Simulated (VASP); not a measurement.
# Cs2LiAc2O6 (a cell with a defect) in VASP: single point with PBE

Aim: the single point of Cs2LiAc2O6 (a cell with a defect) with PBE.

Everything below comes from runs of VASP 6.6.1. Logs are shortened: lines on timing, memory, paths and dates and some standing lists are left out, and cuts for length are marked.

## (1) The cell of the first run

The cell holds a defect, 11 atoms: a = 4.920 Å, b = 4.920 Å, c = 9.839 Å, α = 82.43°, β = 82.43°, γ = 82.43°.

## (2) Single point, PBE

Contents of INCAR:

```
SYSTEM = Cs2LiAc2O6
ALGO = Normal ; EDIFF = 1E-6
ENCUT = 520 ; GGA = PE
ISIF = 2 ; ISMEAR = 0
LASPH = .TRUE. ; LCHARG = .FALSE.
LREAL = .FALSE. ; LWAVE = .FALSE.
NBANDS = 50 ; NELM = 100
PREC = Accurate ; SIGMA = 0.05
```

Contents of KPOINTS:

```
k-points
0
G
  3 3 2
  0 0 0
```

Contents of POSCAR:

```
Cs2LiAc2O6
1.0
    3.2416358990      1.8715593589      3.1925031394
   -3.2416358990      1.8715593589      3.1925031394
    0.0000000000     -7.4862374356      6.3850062787
Ac Cs Li O
2 2 1 6
Direct
    0.5462528091      0.5462528091      0.2677530639
    0.4919337476      0.4919337476      0.7534280316
    1.0425535136      1.0425535136      0.5205280141
    0.9269282600      0.9269282600      0.9600982870
    0.2466585757      0.2466585757      0.1229679887
    0.4907618863      0.0313888216      0.2403651084
    0.4767888952      0.4767888952      0.0004254122
    0.0313888216      0.4907618863      0.2403651084
    0.4894450286     -0.0091915925      0.7548016811
    0.5130446805      0.5130446805      0.5077479365
   -0.0091915925      0.4894450286      0.7548016811
```

Potentials or basis: VASP PAW PBE potentials, release 64 (Ac, Cs_sv, Li_sv, O).

Started as:

```bash
cat potpaw_PBE.64/Ac/POTCAR potpaw_PBE.64/Cs_sv/POTCAR potpaw_PBE.64/Li_sv/POTCAR potpaw_PBE.64/O/POTCAR > POTCAR
mpirun -np 1 vasp_std > vasp.out
```

OUTCAR:

```text
SYSTEM = Cs2LiAc2O6
   EDIFF = 1E-6
   ENCUT = 520
   GGA = PE
   ISIF = 2
   ISMEAR = 0
   LASPH = .TRUE.
   LREAL = .FALSE.
   NELM = 100
   PREC = Accurate

 ion  position               nearest neighbor table
   1  0.546  0.546  0.268-  10 2.33   8 2.35   6 2.35   6 2.64   8 2.64   7 2.77   5 2.84
   2  0.492  0.492  0.753-  10 2.39   7 2.41   9 2.45  11 2.45   9 2.47  11 2.47
   3  0.043  0.043  0.521-
   4  0.927  0.927  0.960-
   5  0.247  0.247  0.123-   6 1.90   8 1.90   7 1.91   1 2.84
   6  0.491  0.031  0.240-   5 1.90   1 2.35   1 2.64
   7  0.477  0.477  0.000-   5 1.91   2 2.41   1 2.77
   8  0.031  0.491  0.240-   5 1.90   1 2.35   1 2.64
   9  0.489  0.991  0.755-   2 2.45   2 2.47
  10  0.513  0.513  0.508-   1 2.33   2 2.39
  11  0.991  0.489  0.755-   2 2.45   2 2.47

  LATTYP: Found a base centered monoclinic cell.
 ALAT       =     7.4013000828
 B/A-ratio  =     0.8759639152
 C/A-ratio  =     1.3294031671
 COS(beta)  =    -0.1750313412

  Lattice vectors:

 A1 = (  -3.2416358990,  -1.8715593589,  -3.1925031394)
 A2 = (   3.2416358990,  -1.8715593589,  -3.1925031394)
 A3 = (   0.0000000000,  -7.4862374356,   6.3850062787)

Analysis of symmetry for initial positions (statically):
=====================================================================
 Subroutine PRICEL returns:
 Original cell was already a primitive cell.

 Routine SETGRP: Setting up the symmetry group for a
 base centered monoclinic supercell.

 Subroutine GETGRP returns: Found  2 space group operations
 (whereof  2 operations were pure point group operations)
 out of a pool of  4 trial point group operations.

The static configuration has the point symmetry C_1h.

Analysis of symmetry for dynamics (positions and initial velocities):
=====================================================================
 Subroutine PRICEL returns:
 Original cell was already a primitive cell.

 Routine SETGRP: Setting up the symmetry group for a
 base centered monoclinic supercell.

 Subroutine GETGRP returns: Found  2 space group operations
 (whereof  2 operations were pure point group operations)
 out of a pool of  4 trial point group operations.

The dynamic configuration has the point symmetry C_1h.

 Subroutine INISYM returns: Found  2 space group operations
 (whereof  2 operations are pure point group operations),
 and found     1 'primitive' translations

----------------------------------------------------------------------------------------

                                     Primitive cell

  volume of cell :     232.4237

  direct lattice vectors                    reciprocal lattice vectors
     3.241635899  1.871559359  3.192503139     0.154243109  0.089052301  0.104411278
    -3.241635899  1.871559359  3.192503139    -0.154243109  0.089052301  0.104411278
     0.000000000 -7.486237436  6.385006279     0.000000000 -0.089052301  0.052205639

  length of vectors
     4.919655885  4.919655885  9.839311771     0.206453297  0.206453297  0.103226649

  position of ions in fractional coordinates (direct lattice)
     0.546252809  0.546252809  0.267753064
     0.491933748  0.491933748  0.753428032
     0.042553514  0.042553514  0.520528014
     0.926928260  0.926928260  0.960098287
     0.246658576  0.246658576  0.122967989
     0.490761886  0.031388822  0.240365108
     0.476788895  0.476788895  0.000425412
     0.031388822  0.490761886  0.240365108
     0.489445029  0.990808407  0.754801681
     0.513044681  0.513044681  0.507747937
     0.990808407  0.489445029  0.754801681

  ion indices of the primitive-cell ions
   primitive index   ion index
                 1           1
                 2           2
                 3           3
                 4           4
                 5           5
                 6           6
                 7           7
                 8           8
                 9           9
                10          10
                11          11

----------------------------------------------------------------------------------------

 KPOINTS: k-points

Automatic generation of k-mesh.
 Grid dimensions read from file:
 generate k-points for:    3    3    2

 Generating k-lattice:

  Cartesian coordinates                     Fractional coordinates (reciprocal lattice)
     0.051414370  0.029684100  0.034803759     0.333333333  0.000000000 -0.000000000
    -0.051414370  0.029684100  0.034803759     0.000000000  0.333333333 -0.000000000
     0.000000000 -0.044526150  0.026102820     0.000000000  0.000000000  0.500000000

  Length of vectors
     0.068817766  0.068817766  0.051613324

  Shift w.r.t. Gamma in fractional coordinates (k-lattice)
     0.000000000  0.000000000  0.000000000

 Subroutine IBZKPT returns following result:
 ===========================================

 Found      8 irreducible k-points:

 Following reciprocal coordinates:
            Coordinates               Weight
  0.000000  0.000000  0.000000      1.000000
  0.333333 -0.000000 -0.000000      4.000000
  0.333333  0.333333 -0.000000      2.000000
 -0.333333  0.333333  0.000000      2.000000
  0.000000  0.000000  0.500000      1.000000
  0.333333 -0.000000  0.500000      4.000000
  0.333333  0.333333  0.500000      2.000000
 -0.333333  0.333333  0.500000      2.000000
   k-points           NKPTS =      8   k-points in BZ     NKDIM =      8   number of bands    NBANDS=     50
   number of dos      NEDOS =    301   number of ions     NIONS =     11
   total plane-waves  NPLWV = 128000
   dimension x,y,z NGX =    40 NGY =   40 NGZ =   80
   dimension x,y,z NGXF=    80 NGYF=   80 NGZF=  160
   ions per type =               2   2   1   6
   NGX,Y,Z   is equivalent  to a cutoff of  13.52, 13.52, 13.52 a.u.
   NGXF,Y,Z  is equivalent  to a cutoff of  27.03, 27.03, 27.03 a.u.
 SYSTEM =  Cs2LiAc2O6
   PREC   = accura    normal or accurate (medium, high low for compatibility)
   ISTART =      0    job   : 0-new  1-cont  2-samecut
   ICHARG =      2    charge: 1-file 2-atom 10-const
   ISPIN  =      1    spin polarized calculation?
   LNONCOLLINEAR =      F non collinear calculations
   LSORBIT =      F    spin-orbit coupling
   LASPH  =      T    aspherical Exc in radial PAW
   ENCUT  =  520.0 eV  38.22 Ry    6.18 a.u.   9.15  9.15 18.29*2*pi/ulx,y,z
   NELM   =    100;   NELMIN=  2; NELMDL= -5     # of ELM steps
   EDIFF  = 0.1E-05   stopping-criterion for ELM
   LREAL  =      F    real-space projection
   EDIFFG = 0.1E-04   stopping-criterion for IOM
   NSW    =      0    number of steps for IOM
   IBRION =     -1    ionic relax: 0-MD 1-quasi-New 2-CG
   NFREE  =      0    steps in history (QN), initial steepest desc. (CG)
   ISIF   =      2    stress and relaxation
   ISYM   =      2    0-nonsym 1-usesym 2-fastsym
   POTIM  = 0.5000    time-step for ionic-motion
   TEBEG  =    0.0;   TEEND  =   0.0 temperature during run
   PSTRESS=    0.0 pullay stress
   NELECT =      79.0000    total number of electrons
   NUPDOWN=      -1.0000    fix difference up-down
   EMIN   =  10.00;   EMAX   =-10.00  energy-range for DOS
   EFERMI =   0.00;   METHOD = LEGACY
   ISMEAR =     0;   SIGMA  =   0.05  broadening in eV -4-tet -1-fermi 0-gaus
   EFERMI_NEDOS =   21; number of points for ismear=-14 and -15
   IALGO  =     38    algorithm
   IMIX   =      4    mixing-type and parameters
     AMIX     =   0.40;   BMIX     =  1.00
     AMIX_MAG =   1.60;   BMIX_MAG =  1.00
  volume/ion in A,a.u.               =      21.13       142.59
  Fermi-wavevector in a.u.,A,eV,Ry     =   1.142502  2.159016 17.759839  1.305311
  Thomas-Fermi vector in A             =   2.279200
   LORBIT       =      0    0 simple, 1 ext, 2 COOP (PROOUT), +10 PAW based schemes
   GGA     = PE    functional components
   LHFCALC =     F    Hartree Fock is set to
   AEXX    =    0.0000 exact exchange contribution
   IVDW    =     0    specifies the selected vdW correction
   LEPSILON=     F    determine dielectric tensor
   LRPA    =     F    only Hartree local field effects (RPA)
 non-spin polarized calculation
 Gauss-broadening in eV      SIGMA  =   0.05
  energy-cutoff  :      520.00
  volume of cell :      232.42
 maximum number of plane-waves:      6284
 NGX is ok and might be reduce to    40
   NGX = 19   NGY = 19   NGZ = 37

 number of electron      78.9999994 magnetization

 Free energy of the ion-electron system (eV)
  ---------------------------------------------------
  ext. energy  EPLUGINS =         0.00000000
  ---------------------------------------------------
  free energy    TOTEN  =       -62.17986423 eV

  energy without entropy =      -62.16226229  energy(sigma->0) =      -62.17106326

 E-fermi :   1.4259     XC(G=0):  -9.0811

 val. band max:        1.4202440598   @ k =   0.3333  -0.0000  -0.0000
 cond. band min:       1.4406329346   @ k =   0.3333  -0.0000   0.5000
 fundamental gap:      0.0203888749
 Fermi energy:         1.4258949546

 k-point     1 :       0.0000    0.0000    0.0000
  band No.  band energies     occupation
      1     -41.8229      2.00000
      2     -30.6136      2.00000
      3     -30.5321      2.00000
      4     -18.3815      2.00000
      5     -18.2169      2.00000
      6     -14.9669      2.00000
[... 42 lines left out ...]
     49       7.9922      0.00000
     50       8.3360      0.00000

 k-point     2 :       0.3333   -0.0000   -0.0000
  band No.  band energies     occupation
      1     -41.8229      2.00000
      2     -30.6082      2.00000
      3     -30.5258      2.00000
      4     -18.3701      2.00000
      5     -18.2043      2.00000
      6     -14.9916      2.00000
[... 310 lines left out ...]
 k-point     8 :      -0.3333    0.3333    0.5000
  band No.  band energies     occupation
      1     -41.8229      2.00000
      2     -30.6026      2.00000
      3     -30.5197      2.00000
      4     -18.3562      2.00000
      5     -18.1939      2.00000
      6     -14.8797      2.00000
[... 42 lines left out ...]
     49       8.5495      0.00000
     50       8.8220      0.00000

------------------------ aborting loop because EDIFF is reached ----------------------------------------

  FORCE on cell =-STRESS in cart. coord.  units (eV):
  Direction    XX          YY          ZZ          XY          YZ          ZX
  --------------------------------------------------------------------------------------
  -------------------------------------------------------------------------------------
  Total       -1.2283359     -1.0820004     -8.9367389      0.0000000     -1.2424638      0.0000000
  in kB       -8.4673458     -7.4586048    -61.6040458      0.0000000     -8.5647348      0.0000000
  external PRESSURE =     -25.8433321 kB  Pullay stress =       0.0000000 kB

 VOLUME and BASIS-vectors are now :
 -----------------------------------------------------------------------------
  energy-cutoff  :      520.00
  volume of cell :      232.42
      direct lattice vectors                 reciprocal lattice vectors
     3.241635899  1.871559359  3.192503139     0.154243109  0.089052301  0.104411278
    -3.241635899  1.871559359  3.192503139    -0.154243109  0.089052301  0.104411278
     0.000000000 -7.486237436  6.385006279     0.000000000 -0.089052301  0.052205639

 POSITION                                       TOTAL-FORCE (eV/Angst)
 -----------------------------------------------------------------------------------
      0.00000      0.04023      5.19743         0.000000      0.001314      0.000794
      0.00000     -3.79897      7.95164         0.000000      0.009375      0.004718
      0.00000     -3.73751      3.59528         0.000000     -0.000123     -0.015469
      0.00000     -3.71792     12.04868         0.000000     -0.006721      0.009619
      0.00000      0.00270      2.36007         0.000000      0.003186     -0.031449
      1.48912     -0.82219      3.20170         0.001410      0.002348      0.011960
      0.00000      1.78149      3.04702         0.000000     -0.020549      0.016456
     -1.48912     -0.82219      3.20170        -0.001410      0.002348      0.011960
     -1.62524     -2.88024      9.54513        -0.017099      0.013056     -0.003532
      0.00000     -1.88073      6.51777         0.000000     -0.017291     -0.001525
      1.62524     -2.88024      9.54513         0.017099      0.013056     -0.003532
 -----------------------------------------------------------------------------------
    total drift:                                0.000000      0.000304      0.000235

  FREE ENERGIE OF THE ION-ELECTRON SYSTEM (eV)
  ---------------------------------------------------
  free  energy   TOTEN  =       -62.1798642338 eV

  energy  without entropy=      -62.1622622862  energy(sigma->0) =      -62.17106326
```

Run time: 2.1 min. Hardware: 1 thread of Intel Xeon 6975P-C (Granite Rapids), shared host; peak memory 0.41 GiB.

What came out:

```yaml
Free_energy: -62.1799 eV
Largest_force: 0.032 eV/Å
```

Forces in eV/Å, atoms in the order of the input:
```
Ac   0.000  0.001  0.001
Ac   0.000  0.009  0.005
Cs   0.000  0.000 -0.015
Cs   0.000 -0.007  0.010
Li   0.000  0.003 -0.031
O    0.001  0.002  0.012
O    0.000 -0.021  0.016
O   -0.001  0.002  0.012
O   -0.017  0.013 -0.004
O    0.000 -0.017 -0.002
O    0.017  0.013 -0.004
```

Caveat: the k points lie up to 0.43 Å⁻¹ apart; the cutoff is under 1.25 times the usual one of these potentials, so pressure, stress and relaxed cells hold a basis-set (Pulay) error; spin-orbit coupling is left out, which moves the levels of the heavy elements; an odd number of electrons without spin polarisation forces a metal; a magnetic or distorted state may lie lower.
